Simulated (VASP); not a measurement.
# VSe2 (P-3m1) in VASP: single point with PBEsol+D3(BJ)+U

Aim: the single point of VSe2 with PBEsol+D3(BJ)+U.

Program: VASP 6.6.1. These are calculated values, not measurements. Logs are shortened: lines on timing, memory, paths and dates and some standing lists are left out, and cuts for length are marked.

**1. The cell of the first run**

Symmetry: P-3m1, No. 164, trigonal system. The conventional cell has a = 3.355 Å, b = 3.355 Å, c = 6.134 Å, α = 90.00°, β = 90.00°, γ = 120.00°. V (site symmetry -3m) has 6 Se at 2.47 Å and 6 V at 3.35 to 3.36 Å within 3.4 Å. Se (site symmetry 3m) has 3 V at 2.47 Å and 6 Se at 3.35 to 3.36 Å within 3.4 Å.

**2. Single point, PBEsol+D3(BJ)+U, collinear spin, ferromagnetic start**

INCAR reads:

```
PREC = Accurate
ENCUT = 500
EDIFF = 1E-6
ISMEAR = 0
SIGMA = 0.1
LREAL = False
LASPH = True
NELM = 200
ALGO = Normal
ISIF = 2
LWAVE = False
LCHARG = False
ISPIN = 2
MAGMOM = 1 0 0
LORBIT = 11
LMAXMIX = 4
LDAU = True
LDAUTYPE = 2
LDAUL = 2 -1
LDAUU = 1.2 0
LDAUJ = 0 0
LDAUPRINT = 1
GGA = PS
IVDW = 12
NBANDS = 24
GGA_COMPAT = False
```

KPOINTS reads:

```
Automatic mesh
0
Gamma
  6 6 4
```

POSCAR reads:

```
VSe2
1.0
    3.3550000000      0.0000000000      0.0000000000
   -1.6775000000      2.9055152300      0.0000000000
    0.0000000000      0.0000000000      6.1340000000
V Se
1 2
Direct
    0.0000000000      0.0000000000      0.0000000000
    0.3333333330      0.6666666670      0.2500000000
    0.6666666670      0.3333333330      0.7500000000
```

Potentials or basis: VASP PAW PBE potentials, release 64 (V_sv, Se).

The run is started by

```sh
> cat potpaw_PBE.64/V_sv/POTCAR potpaw_PBE.64/Se/POTCAR > POTCAR
> mpirun -np 1 vasp_std > vasp.out
```

OUTCAR:

```text
PREC = Accurate
   ENCUT = 500
   EDIFF = 1E-6
   ISMEAR = 0
   LREAL = False
   LASPH = True
   NELM = 200
   ISIF = 2
   ISPIN = 2
   LORBIT = 11
   GGA = PS
   IVDW = 12
 IVDW          = 12

 ion  position               nearest neighbor table
   1  0.000  0.000  0.000-   2 2.47   3 2.47   3 2.47   2 2.47   3 2.47   2 2.47
   2  0.333  0.667  0.250-   1 2.47   1 2.47   1 2.47
   3  0.667  0.333  0.750-   1 2.47   1 2.47   1 2.47

  LATTYP: Found a hexagonal cell.
 ALAT       =     3.3550000000
 C/A-ratio  =     1.8283159463

  Lattice vectors:

 A1 = (   3.3550000000,   0.0000000000,   0.0000000000)
 A2 = (  -1.6775000000,   2.9055152300,   0.0000000000)
 A3 = (   0.0000000000,   0.0000000000,   6.1340000000)

Analysis of symmetry for initial positions (statically):
=====================================================================
 Subroutine PRICEL returns:
 Original cell was already a primitive cell.

 Routine SETGRP: Setting up the symmetry group for a
 hexagonal supercell.

 Subroutine GETGRP returns: Found 12 space group operations
 (whereof 12 operations were pure point group operations)
 out of a pool of 24 trial point group operations.

The static configuration has the point symmetry D_3d.

Analysis of symmetry for dynamics (positions and initial velocities):
=====================================================================
 Subroutine PRICEL returns:
 Original cell was already a primitive cell.

 Routine SETGRP: Setting up the symmetry group for a
 hexagonal supercell.

 Subroutine GETGRP returns: Found 12 space group operations
 (whereof 12 operations were pure point group operations)
 out of a pool of 24 trial point group operations.

The dynamic configuration has the point symmetry D_3d.

Analysis of structural, dynamic, and magnetic symmetry:
=====================================================================
 Subroutine PRICEL returns:
 Original cell was already a primitive cell.

 Routine SETGRP: Setting up the symmetry group for a
 hexagonal supercell.

 Subroutine GETGRP returns: Found 12 space group operations
 (whereof 12 operations were pure point group operations)
 out of a pool of 24 trial point group operations.

The overall configuration has the point symmetry D_3d.

 Subroutine INISYM returns: Found 12 space group operations
 (whereof 12 operations are pure point group operations),
 and found     1 'primitive' translations

----------------------------------------------------------------------------------------

                                     Primitive cell

  volume of cell :      59.7943

  direct lattice vectors                    reciprocal lattice vectors
     3.355000000  0.000000000  0.000000000     0.298062593  0.172086518  0.000000000
    -1.677500000  2.905515230  0.000000000     0.000000000  0.344173037  0.000000000
     0.000000000  0.000000000  6.134000000     0.000000000  0.000000000  0.163025758

  length of vectors
     3.355000000  3.355000000  6.134000000     0.344173037  0.344173037  0.163025758

  position of ions in fractional coordinates (direct lattice)
     0.000000000  0.000000000  0.000000000
     0.333333333  0.666666667  0.250000000
     0.666666667  0.333333333  0.750000000

  ion indices of the primitive-cell ions
   primitive index   ion index
                 1           1
                 2           2
                 3           3

----------------------------------------------------------------------------------------
[... 78 lines left out ...]
   TEBEG  =    0.0;   TEEND  =   0.0 temperature during run
   PSTRESS=    0.0 pullay stress
   NELECT =      25.0000    total number of electrons
   NUPDOWN=      -1.0000    fix difference up-down
   EMIN   =  10.00;   EMAX   =-10.00  energy-range for DOS
   EFERMI =   0.00;   METHOD = LEGACY
   ISMEAR =     0;   SIGMA  =   0.10  broadening in eV -4-tet -1-fermi 0-gaus
   EFERMI_NEDOS =   21; number of points for ismear=-14 and -15
   IALGO  =     38    algorithm
   IMIX   =      4    mixing-type and parameters
     AMIX     =   0.40;   BMIX     =  1.00
     AMIX_MAG =   1.60;   BMIX_MAG =  1.00
  volume/ion in A,a.u.               =      19.93       134.50
  Fermi-wavevector in a.u.,A,eV,Ry     =   1.224151  2.313310 20.388954  1.498546
  Thomas-Fermi vector in A             =   2.359236
   LORBIT       =     11    0 simple, 1 ext, 2 COOP (PROOUT), +10 PAW based schemes
 LDA+U is selected, type is set to LDAUTYPE =  2
   angular momentum for each species LDAUL =     2   -1
   U (eV)           for each species LDAUU =   1.2  0.0
   J (eV)           for each species LDAUJ =   0.0  0.0
   GGA     = PS    functional components
   LHFCALC =     F    Hartree Fock is set to
   AEXX    =    0.0000 exact exchange contribution
   IVDW    =    12    specifies the selected vdW correction
   LEPSILON=     F    determine dielectric tensor
   LRPA    =     F    only Hartree local field effects (RPA)
 spin polarized calculation
 Gauss-broadening in eV      SIGMA  =   0.10
  energy-cutoff  :      500.00
  volume of cell :       59.79
 maximum number of plane-waves:      1536
   NGX = 13   NGY = 13   NGZ = 23

atom =   1  type =  1  l = 2

 onsite density matrix

spin component  1

  0.3513 -0.0000  0.0000  0.0346 -0.0000
 -0.0000  0.4419  0.0000  0.0000  0.0346
  0.0000  0.0000  0.3692 -0.0000  0.0000
  0.0346  0.0000 -0.0000  0.4419  0.0000
 -0.0000  0.0346  0.0000  0.0000  0.3513

spin component  2

  0.1962  0.0000  0.0000 -0.0724 -0.0000
  0.0000  0.2840 -0.0000 -0.0000 -0.0724
  0.0000 -0.0000  0.1336 -0.0000  0.0000
 -0.0724 -0.0000 -0.0000  0.2840 -0.0000
 -0.0000 -0.0724  0.0000 -0.0000  0.1962

 occupancies and eigenvectors

  o =  0.1336  v =  0.0000  0.0000  0.0000  0.0000  0.0000 -0.0000  0.0000 -1.0000 -0.0000  0.0000      0.0000  0.0000  0.0000  0.0000  0.0000  0.0000  0.0000  0.0000  0.0000  0.0000
  o =  0.1554  v =  0.0000  0.0000  0.0000  0.0000  0.0000 -0.8714  0.0000  0.0000 -0.4906  0.0000      0.0000  0.0000  0.0000  0.0000  0.0000  0.0000  0.0000  0.0000  0.0000  0.0000
  o =  0.1554  v =  0.0000  0.0000  0.0000  0.0000  0.0000 -0.0000 -0.4906 -0.0000 -0.0000 -0.8714      0.0000  0.0000  0.0000  0.0000  0.0000  0.0000  0.0000  0.0000  0.0000  0.0000
  o =  0.3248  v =  0.0000  0.0000  0.0000  0.0000  0.0000 -0.4906 -0.0000  0.0000  0.8714  0.0000      0.0000  0.0000  0.0000  0.0000  0.0000  0.0000  0.0000  0.0000  0.0000  0.0000
  o =  0.3248  v =  0.0000  0.0000  0.0000  0.0000  0.0000 -0.0000  0.8714 -0.0000  0.0000 -0.4906      0.0000  0.0000  0.0000  0.0000  0.0000  0.0000  0.0000  0.0000  0.0000  0.0000
  o =  0.3396  v = -0.9474  0.0000  0.0000  0.3201 -0.0000  0.0000  0.0000  0.0000  0.0000  0.0000      0.0000  0.0000  0.0000  0.0000  0.0000  0.0000  0.0000  0.0000  0.0000  0.0000
  o =  0.3396  v =  0.0000 -0.3201 -0.0000  0.0000  0.9474  0.0000  0.0000  0.0000  0.0000  0.0000      0.0000  0.0000  0.0000  0.0000  0.0000  0.0000  0.0000  0.0000  0.0000  0.0000
  o =  0.3692  v =  0.0000  0.0000 -1.0000  0.0000 -0.0000  0.0000  0.0000  0.0000  0.0000  0.0000      0.0000  0.0000  0.0000  0.0000  0.0000  0.0000  0.0000  0.0000  0.0000  0.0000
  o =  0.4536  v =  0.3201  0.0000  0.0000  0.9474 -0.0000  0.0000  0.0000  0.0000  0.0000  0.0000      0.0000  0.0000  0.0000  0.0000  0.0000  0.0000  0.0000  0.0000  0.0000  0.0000
  o =  0.4536  v =  0.0000  0.9474  0.0000  0.0000  0.3201  0.0000  0.0000  0.0000  0.0000  0.0000      0.0000  0.0000  0.0000  0.0000  0.0000  0.0000  0.0000  0.0000  0.0000  0.0000

 number of electron      25.0000002 magnetization       0.7733573

 Free energy of the ion-electron system (eV)
  ---------------------------------------------------
  ext. energy  EPLUGINS =         0.00000000
  ---------------------------------------------------
  free energy    TOTEN  =       -18.27593271 eV

  energy without entropy =      -18.26964886  energy(sigma->0) =      -18.27279079

 E-fermi :   5.3873     XC(G=0): -10.5380

 val. band max:        5.3577416736   @ k =   0.3333   0.1667   0.2500
 cond. band min:       5.4226253857   @ k =   0.3333   0.0000   0.0000
 fundamental gap:      0.0648837121
 Fermi energy:         5.3873454635

 spin component 1

 k-point     1 :       0.0000    0.0000    0.0000
  band No.  band energies     occupation
      1     -59.6977      1.00000
      2     -33.6481      1.00000
      3     -33.6481      1.00000
      4     -33.5925      1.00000
      5      -9.3003      1.00000
      6      -7.8405      1.00000
[... 637 lines left out ...]
     23      17.3191      0.00000
     24      17.3951      0.00000
 Fermi energy:         5.3873454635

 spin component 2

 k-point     1 :       0.0000    0.0000    0.0000
  band No.  band energies     occupation
      1     -58.8333      1.00000
      2     -32.8119      1.00000
      3     -32.8119      1.00000
      4     -32.6968      1.00000
      5      -9.3321      1.00000
      6      -7.9055      1.00000
[... 637 lines left out ...]
     23      17.3079      0.00000
     24      17.5028      0.00000

------------------------ aborting loop because EDIFF is reached ----------------------------------------

 Edisp (eV)   -1.18450

 E8    (eV) :    -0.7717

  FORCE on cell =-STRESS in cart. coord.  units (eV):
  Direction    XX          YY          ZZ          XY          YZ          ZX
  --------------------------------------------------------------------------------------
  -------------------------------------------------------------------------------------
  Total      -1.61964    -1.61964    -0.64240     0.00000     0.00000     0.00000
  in kB     -43.39801   -43.39801   -17.21305     0.00000     0.00000     0.00000
  external pressure =      -34.67 kB  Pullay stress =        0.00 kB

 VOLUME and BASIS-vectors are now :
 -----------------------------------------------------------------------------
  energy-cutoff  :      500.00
  volume of cell :       59.79
      direct lattice vectors                 reciprocal lattice vectors
     3.355000000  0.000000000  0.000000000     0.298062593  0.172086518  0.000000000
    -1.677500000  2.905515230  0.000000000     0.000000000  0.344173037  0.000000000
     0.000000000  0.000000000  6.134000000     0.000000000  0.000000000  0.163025758

 POSITION                                       TOTAL-FORCE (eV/Angst)
 -----------------------------------------------------------------------------------
      0.00000      0.00000      0.00000        -0.000000      0.000000      0.000000
     -0.00000      1.93701      1.53350        -0.000000      0.000000      0.260635
      1.67750      0.96851      4.60050         0.000000     -0.000000     -0.260635
 -----------------------------------------------------------------------------------
    total drift:                               -0.000000      0.000000     -0.000000

  FREE ENERGIE OF THE ION-ELECTRON SYSTEM (eV)
  ---------------------------------------------------
  free  energy   TOTEN  =       -19.4604341648 eV

  energy  without entropy=      -19.4541503200  energy(sigma->0) =      -19.45729224

 total charge

# of ion       s       p       d       tot
------------------------------------------
    1        2.249   6.227   3.020  11.497
    2        1.481   2.321   0.052   3.854
    3        1.481   2.321   0.052   3.854
--------------------------------------------------
tot          5.211  10.870   3.124  19.205

 magnetization (x)

# of ion       s       p       d       tot
------------------------------------------
    1        0.012   0.005   0.858   0.875
    2       -0.001  -0.076   0.005  -0.072
    3       -0.001  -0.076   0.005  -0.072
--------------------------------------------------
tot          0.009  -0.146   0.868   0.730
```

Run time: 77 s. Hardware: 1 thread of Intel Xeon 8481C, shared host; peak memory 0.22 GiB.

What came out:

```
Free energy                                           : -19.4604 eV
Pressure                                              : -3.5 GPa
Largest force                                         : 0.261 eV/Å
Net moment                                            : 0.77 μB per cell
Site moments                                          : V +0.88; Se -0.07 μB
Valence electrons inside the program's atomic spheres : V 11.50; Se 3.85
Dispersion energy per atom                            : -0.395 eV
```

Forces on the atoms (eV/Å):
```
V    0.000  0.000  0.000
Se   0.000  0.000  0.261
Se   0.000  0.000 -0.261
```

Levels at points of the mesh, in eV from the Fermi level:
Spin up:
```csv
k point,band 9,band 10,band 11,band 12,band 13,band 14,band 15,band 16,band 17,band 18
"(0.00, 0.00, 0.00)",-2.63,-0.68,-0.68,-0.55,-0.35,0.83,0.83,3.15,3.15,6.03
"(0.50, 0.00, 0.00)",-3.37,-3.05,-2.78,-1.31,-0.93,0.28,0.74,2.52,3.11,6.06
"(0.00, 0.00, 0.50)",-2.60,-2.60,-0.69,-0.69,0.21,0.66,0.66,3.39,3.39,6.40
"(0.50, 0.00, 0.50)",-3.38,-2.90,-1.68,-1.28,-1.00,0.28,0.74,2.64,3.29,4.76
```
Spin down:
| k point | band 8 | band 9 | band 10 | band 11 | band 12 | band 13 | band 14 | band 15 | band 16 | band 17 |
| --- | --- | --- | --- | --- | --- | --- | --- | --- | --- | --- |
| (0.00, 0.00, 0.00) | -2.33 | -2.33 | -0.39 | 0.41 | 0.46 | 0.46 | 0.74 | 0.74 | 3.36 | 3.36 |
| (0.50, 0.00, 0.00) | -4.64 | -3.13 | -3.04 | -2.48 | -1.35 | -0.08 | 1.38 | 1.88 | 2.93 | 3.51 |
| (0.00, 0.00, 0.50) | -3.16 | -2.30 | -2.30 | 0.45 | 0.45 | 0.58 | 0.58 | 1.14 | 3.60 | 3.60 |
| (0.50, 0.00, 0.50) | -5.25 | -3.18 | -2.62 | -1.68 | -1.04 | -0.38 | 1.37 | 1.84 | 3.06 | 3.77 |

Eigenvalues of the final occupation matrices:
```
    site  spin  trace               eigenvalues
site 1 d     1   1.96  0.34 0.34 0.37 0.45 0.45
site 1 d     2   1.09  0.13 0.16 0.16 0.32 0.32
```

Caveat: the k points lie up to 0.36 Å⁻¹ apart; the PAW data sets were made with another functional, which shifts forces and pressure a little.
